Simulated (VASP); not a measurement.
# Sb2Os (Pnnm) in VASP: single point with r2SCAN

Aim: the single point of Sb2Os with r2SCAN.

All numbers are computed with VASP 6.6.1; they aren't measurements. Logs are shortened: lines on timing, memory, paths and dates and some standing lists are left out, and cuts for length are marked.

## 1. The cell of the first run

It takes space group Pnnm (No. 58, orthorhombic). The conventional cell has a = 5.931 Å, b = 6.676 Å, c = 3.206 Å, α = 90.00°, β = 90.00°, γ = 90.00°. Os (site symmetry 2/m) has 6 Sb at 2.63 to 2.64 Å and 2 Os at 3.21 Å within 3.5 Å. Sb (site symmetry m) has 3 Os at 2.63 to 2.64 Å and 3 Sb at 2.88 to 3.21 Å within 3.5 Å.

## 2. Single point, r2SCAN

POSCAR reads:

```
Sb2Os
1.0
    5.9313120600      0.0000000000      0.0000000000
    0.0000000000      6.6762827000      0.0000000000
    0.0000000000      0.0000000000      3.2056100600
Os Sb
2 4
Direct
    0.0000000000      0.0000000000      0.0000000000
    0.5000000000      0.5000000000      0.5000000000
    0.1848000000      0.3596000000      0.0000000000
    0.8152000000      0.6404000000      0.0000000000
    0.6848000000      0.1404000000      0.5000000000
    0.3152000000      0.8596000000      0.5000000000
```

INCAR.step1 reads:

```
PREC = Accurate
ENCUT = 520
ISMEAR = -1
SIGMA = 0.1
LREAL = F
LASPH = T
NELM = 100
NBANDS = 27
GGA = PE
ALGO = Normal
EDIFF = 1E-4
LWAVE = T
LCHARG = F
```

INCAR.step2 reads:

```
PREC = Accurate
ENCUT = 520
EDIFF = 1E-6
ISMEAR = -1
SIGMA = 0.1
LREAL = F
LASPH = T
NELM = 100
ALGO = Normal
ISIF = 2
LWAVE = F
LCHARG = F
METAGGA = R2SCAN
LMIXTAU = T
NBANDS = 27
ISTART = 1
```

KPOINTS reads:

```
regular mesh
0
Gamma
  6 5 10
```

Potentials or basis: VASP PAW PBE potentials, release 64 (Os, Sb).

Started as:

```console
> cat potpaw_PBE.64/Os/POTCAR potpaw_PBE.64/Sb/POTCAR > POTCAR
> cp INCAR.step1 INCAR
> mpirun -np 1 vasp_std > vasp.out
> cp INCAR.step2 INCAR
> mpirun -np 1 vasp_std > vasp.out
```

OUTCAR:

```text
PREC = Accurate
   ENCUT = 520
   EDIFF = 1E-6
   ISMEAR = -1
   LREAL = F
   LASPH = T
   NELM = 100
   ISIF = 2
   METAGGA = R2SCAN
   ISTART = 1

 ion  position               nearest neighbor table
   1  0.000  0.000  0.000-   5 2.63   6 2.63   5 2.63   6 2.63   3 2.64   4 2.64
   2  0.500  0.500  0.500-   3 2.63   4 2.63   3 2.63   4 2.63   5 2.64   6 2.64
   3  0.185  0.360  0.000-   2 2.63   2 2.63   1 2.64   4 2.88   5 3.68   5 3.68   5 3.68   5 3.68
                             6 3.78   6 3.78   6 3.78   6 3.78
   4  0.815  0.640  0.000-   2 2.63   2 2.63   1 2.64   3 2.88   6 3.68   6 3.68   6 3.68   6 3.68
                             5 3.78   5 3.78   5 3.78   5 3.78
   5  0.685  0.140  0.500-   1 2.63   1 2.63   2 2.64   6 2.88   3 3.68   3 3.68   3 3.68   3 3.68
                             4 3.78   4 3.78   4 3.78   4 3.78
   6  0.315  0.860  0.500-   1 2.63   1 2.63   2 2.64   5 2.88   4 3.68   4 3.68   4 3.68   4 3.68
                             3 3.78   3 3.78   3 3.78   3 3.78

  LATTYP: Found a simple orthorhombic cell.
 ALAT       =     3.2056100600
 B/A-ratio  =     1.8502911923
 C/A-ratio  =     2.0826870939

  Lattice vectors:

 A1 = (   0.0000000000,   0.0000000000,   3.2056100600)
 A2 = (   5.9313120600,   0.0000000000,   0.0000000000)
 A3 = (   0.0000000000,   6.6762827000,   0.0000000000)

Analysis of symmetry for initial positions (statically):
=====================================================================
 Subroutine PRICEL returns:
 Original cell was already a primitive cell.

 Routine SETGRP: Setting up the symmetry group for a
 simple orthorhombic supercell.

 Subroutine GETGRP returns: Found  8 space group operations
 (whereof  4 operations were pure point group operations)
 out of a pool of  8 trial point group operations.

The static configuration has the point symmetry C_2h.
 The point group associated with its full space group is D_2h.

Analysis of symmetry for dynamics (positions and initial velocities):
=====================================================================
 Subroutine PRICEL returns:
 Original cell was already a primitive cell.

 Routine SETGRP: Setting up the symmetry group for a
 simple orthorhombic supercell.

 Subroutine GETGRP returns: Found  8 space group operations
 (whereof  4 operations were pure point group operations)
 out of a pool of  8 trial point group operations.

The dynamic configuration has the point symmetry C_2h.
 The point group associated with its full space group is D_2h.

 Subroutine INISYM returns: Found  8 space group operations
 (whereof  4 operations are pure point group operations),
 and found     1 'primitive' translations

----------------------------------------------------------------------------------------

                                     Primitive cell

  volume of cell :     126.9393

  direct lattice vectors                    reciprocal lattice vectors
     5.931312060  0.000000000  0.000000000     0.168596761  0.000000000  0.000000000
     0.000000000  6.676282700  0.000000000     0.000000000  0.149783951  0.000000000
     0.000000000  0.000000000  3.205610060     0.000000000  0.000000000  0.311953101

  length of vectors
     5.931312060  6.676282700  3.205610060     0.168596761  0.149783951  0.311953101

  position of ions in fractional coordinates (direct lattice)
     0.000000000  0.000000000  0.000000000
     0.500000000  0.500000000  0.500000000
     0.184800000  0.359600000  0.000000000
     0.815200000  0.640400000  0.000000000
     0.684800000  0.140400000  0.500000000
     0.315200000  0.859600000  0.500000000

  ion indices of the primitive-cell ions
   primitive index   ion index
                 1           1
                 2           2
                 3           3
                 4           4
                 5           5
                 6           6

----------------------------------------------------------------------------------------

 KPOINTS: regular mesh

Automatic generation of k-mesh.
 Grid dimensions read from file:
 generate k-points for:    6    5   10

 Generating k-lattice:

  Cartesian coordinates                     Fractional coordinates (reciprocal lattice)
     0.028099460  0.000000000  0.000000000     0.166666667  0.000000000  0.000000000
     0.000000000  0.029956790  0.000000000     0.000000000  0.200000000  0.000000000
     0.000000000  0.000000000  0.031195310     0.000000000  0.000000000  0.100000000

  Length of vectors
     0.028099460  0.029956790  0.031195310

  Shift w.r.t. Gamma in fractional coordinates (k-lattice)
     0.000000000  0.000000000  0.000000000

 Subroutine IBZKPT returns following result:
 ===========================================

 Found     72 irreducible k-points:

 Following reciprocal coordinates:
            Coordinates               Weight
  0.000000  0.000000  0.000000      1.000000
  0.166667  0.000000  0.000000      2.000000
  0.333333  0.000000  0.000000      2.000000
  0.500000  0.000000  0.000000      1.000000
  0.000000  0.200000  0.000000      2.000000
  0.166667  0.200000  0.000000      4.000000
[... 16 lines left out ...]
  0.333333  0.400000  0.100000      8.000000
  0.500000  0.400000  0.100000      4.000000
 [... further k-points ...]
   k-points           NKPTS =     72   k-points in BZ     NKDIM =     72   number of bands    NBANDS=     27
   number of dos      NEDOS =    301   number of ions     NIONS =      6
   total plane-waves  NPLWV =  57600
   dimension x,y,z NGX =    48 NGY =   50 NGZ =   24
   dimension x,y,z NGXF=    96 NGYF=  100 NGZF=   48
   ions per type =               2   4
   NGX,Y,Z   is equivalent  to a cutoff of  13.45, 12.45, 12.45 a.u.
   NGXF,Y,Z  is equivalent  to a cutoff of  26.91, 24.90, 24.89 a.u.
 SYSTEM =  unknown system
   PREC   = accura    normal or accurate (medium, high low for compatibility)
   ISTART =      1    job   : 0-new  1-cont  2-samecut
   ICHARG =      0    charge: 1-file 2-atom 10-const
   ISPIN  =      1    spin polarized calculation?
   LNONCOLLINEAR =      F non collinear calculations
   LSORBIT =      F    spin-orbit coupling
   LASPH  =      T    aspherical Exc in radial PAW
   ENCUT  =  520.0 eV  38.22 Ry    6.18 a.u.  11.03 12.41  5.96*2*pi/ulx,y,z
   NELM   =    100;   NELMIN=  2; NELMDL=  0     # of ELM steps
   EDIFF  = 0.1E-05   stopping-criterion for ELM
   LREAL  =      F    real-space projection
   EDIFFG = 0.1E-04   stopping-criterion for IOM
   NSW    =      0    number of steps for IOM
   IBRION =     -1    ionic relax: 0-MD 1-quasi-New 2-CG
   NFREE  =      0    steps in history (QN), initial steepest desc. (CG)
   ISIF   =      2    stress and relaxation
   ISYM   =      2    0-nonsym 1-usesym 2-fastsym
   POTIM  = 0.5000    time-step for ionic-motion
   TEBEG  =    0.0;   TEEND  =   0.0 temperature during run
   PSTRESS=    0.0 pullay stress
   NELECT =      36.0000    total number of electrons
   NUPDOWN=      -1.0000    fix difference up-down
   EMIN   =  10.00;   EMAX   =-10.00  energy-range for DOS
   EFERMI =   0.00;   METHOD = LEGACY
   ISMEAR =    -1;   SIGMA  =   0.10  broadening in eV -4-tet -1-fermi 0-gaus
   EFERMI_NEDOS =   21; number of points for ismear=-14 and -15
   IALGO  =     38    algorithm
   IMIX   =      4    mixing-type and parameters
     AMIX     =   0.40;   BMIX     =  1.00
     AMIX_MAG =   1.60;   BMIX_MAG =  1.00
  volume/ion in A,a.u.               =      21.16       142.77
  Fermi-wavevector in a.u.,A,eV,Ry     =   1.075582  2.032556 15.740268  1.156877
  Thomas-Fermi vector in A             =   2.211443
   LORBIT       =      0    0 simple, 1 ext, 2 COOP (PROOUT), +10 PAW based schemes
   METAGGA = R2SCAN    functional components
   LHFCALC =     F    Hartree Fock is set to
   AEXX    =    0.0000 exact exchange contribution
   IVDW    =     0    specifies the selected vdW correction
   LEPSILON=     F    determine dielectric tensor
   LRPA    =     F    only Hartree local field effects (RPA)
 non-spin polarized calculation
  energy-cutoff  :      520.00
  volume of cell :      126.94
 maximum number of plane-waves:      3446
 NGX is ok and might be reduce to    48
   NGX = 23   NGY = 25   NGZ = 11

 number of electron      36.0000001 magnetization

 Free energy of the ion-electron system (eV)
  ---------------------------------------------------
  ext. energy  EPLUGINS =         0.00000000
  ---------------------------------------------------
  free energy    TOTEN  =      -209.24456237 eV

  energy without entropy =     -209.23898860  energy(sigma->0) =     -209.24177548

 E-fermi :   8.9720     XC(G=0): -11.9413

 val. band max:        8.6542304256   @ k =   0.5000   0.4000   0.5000
 cond. band min:       9.2080472330   @ k =   0.0000   0.0000   0.3000
 fundamental gap:      0.5538168074
 Fermi energy:         8.9719587570

 k-point     1 :       0.0000    0.0000    0.0000
  band No.  band energies     occupation
      1      -4.5383      2.00000
      2      -2.1860      2.00000
      3      -1.0784      2.00000
      4      -0.6847      2.00000
      5       1.7933      2.00000
      6       2.9647      2.00000
[... 19 lines left out ...]
     26      16.1322      0.00000
     27      16.4469      0.00000

 k-point     2 :       0.1667    0.0000    0.0000
  band No.  band energies     occupation
      1      -4.4031      2.00000
      2      -2.1683      2.00000
      3      -1.2232      2.00000
      4      -1.0990      2.00000
      5       2.4493      2.00000
      6       2.9407      2.00000
[... 19 lines left out ...]
     26      15.7348      0.00000
     27      15.9626      0.00000

 k-point     3 :       0.3333    0.0000    0.0000
  band No.  band energies     occupation
      1      -4.0031      2.00000
      2      -2.5651      2.00000
      3      -1.5894      2.00000
      4      -1.1903      2.00000
      5       2.5030      2.00000
      6       2.8332      2.00000
[... 594 lines left out ...]
      1      -3.3131      2.00000
      2      -2.7275      2.00000
      3      -1.8705      2.00000
      4      -1.4705      2.00000
      5       3.1613      2.00000
      6       3.3374      2.00000
[... 19 lines left out ...]
     26      13.8197      0.00000
     27      15.1196      0.00000

 k-point    24 :       0.5000    0.4000    0.1000
  band No.  band energies     occupation
      1      -2.7439      2.00000
      2      -2.7439      2.00000
      3      -2.0906      2.00000
      4      -2.0906      2.00000
      5       3.2970      2.00000
      6       3.2970      2.00000
[... 19 lines left out ...]
     26      13.5859      0.00000
     27      15.8966      0.00000

 [... further k-points ...]

------------------------ aborting loop because EDIFF is reached ----------------------------------------

  FORCE on cell =-STRESS in cart. coord.  units (eV):
  Direction    XX          YY          ZZ          XY          YZ          ZX
  --------------------------------------------------------------------------------------
  -------------------------------------------------------------------------------------
  Total        3.6592266      2.2603785      3.6808814     -0.0000000      0.0000000      0.0000000
  in kB       46.1852931     28.5295924     46.4586109     -0.0000000      0.0000000      0.0000000
  external PRESSURE =      40.3911655 kB  Pullay stress =       0.0000000 kB

 VOLUME and BASIS-vectors are now :
 -----------------------------------------------------------------------------
  energy-cutoff  :      520.00
  volume of cell :      126.94
      direct lattice vectors                 reciprocal lattice vectors
     5.931312060  0.000000000  0.000000000     0.168596761  0.000000000  0.000000000
     0.000000000  6.676282700  0.000000000     0.000000000  0.149783951  0.000000000
     0.000000000  0.000000000  3.205610060     0.000000000  0.000000000  0.311953101

 POSITION                                       TOTAL-FORCE (eV/Angst)
 -----------------------------------------------------------------------------------
      0.00000      0.00000      0.00000         0.000000      0.000000      0.000000
      2.96566      3.33814      1.60281         0.000000      0.000000      0.000000
      1.09611      2.40079      0.00000        -0.399623     -0.150853     -0.000000
      4.83521      4.27549      0.00000         0.399623      0.150853      0.000000
      4.06176      0.93735      1.60281        -0.399623      0.150853     -0.000000
      1.86955      5.73893      1.60281         0.399623     -0.150853      0.000000
 -----------------------------------------------------------------------------------
    total drift:                                0.000000     -0.000000     -0.000000

  FREE ENERGIE OF THE ION-ELECTRON SYSTEM (eV)
  ---------------------------------------------------
  free  energy   TOTEN  =      -209.2445623682 eV

  energy  without entropy=     -209.2389885978  energy(sigma->0) =     -209.24177548
```

It took 9.3 min on 1 thread of Intel Xeon Platinum 8259CL at 2.50GHz (Skylake/Cascade Lake), shared host; peak memory 0.39 GiB.

What came out:

```yaml
Free_energy: -209.2446 eV
Pressure: 4.0 GPa
Largest_force: 0.427 eV/Å
Band_gap_on_the_k_mesh: 0.55 eV (least direct gap 1.02 eV)
```

Forces in eV/Å, atoms in the order of the input:
```
Os   0.000  0.000  0.000
Os   0.000  0.000  0.000
Sb  -0.400 -0.151  0.000
Sb   0.400  0.151  0.000
Sb  -0.400  0.151  0.000
Sb   0.400 -0.151  0.000
```

Stress tensor (GPa, compression positive):
```
4.62 0.00 0.00
0.00 2.85 0.00
0.00 0.00 4.65
```

Caveat: the cell stands under pressure; the PAW data sets were made with another functional, which shifts forces and pressure a little; spin-orbit coupling is left out, which moves the levels of the heavy elements. A k mesh can miss the band edges.
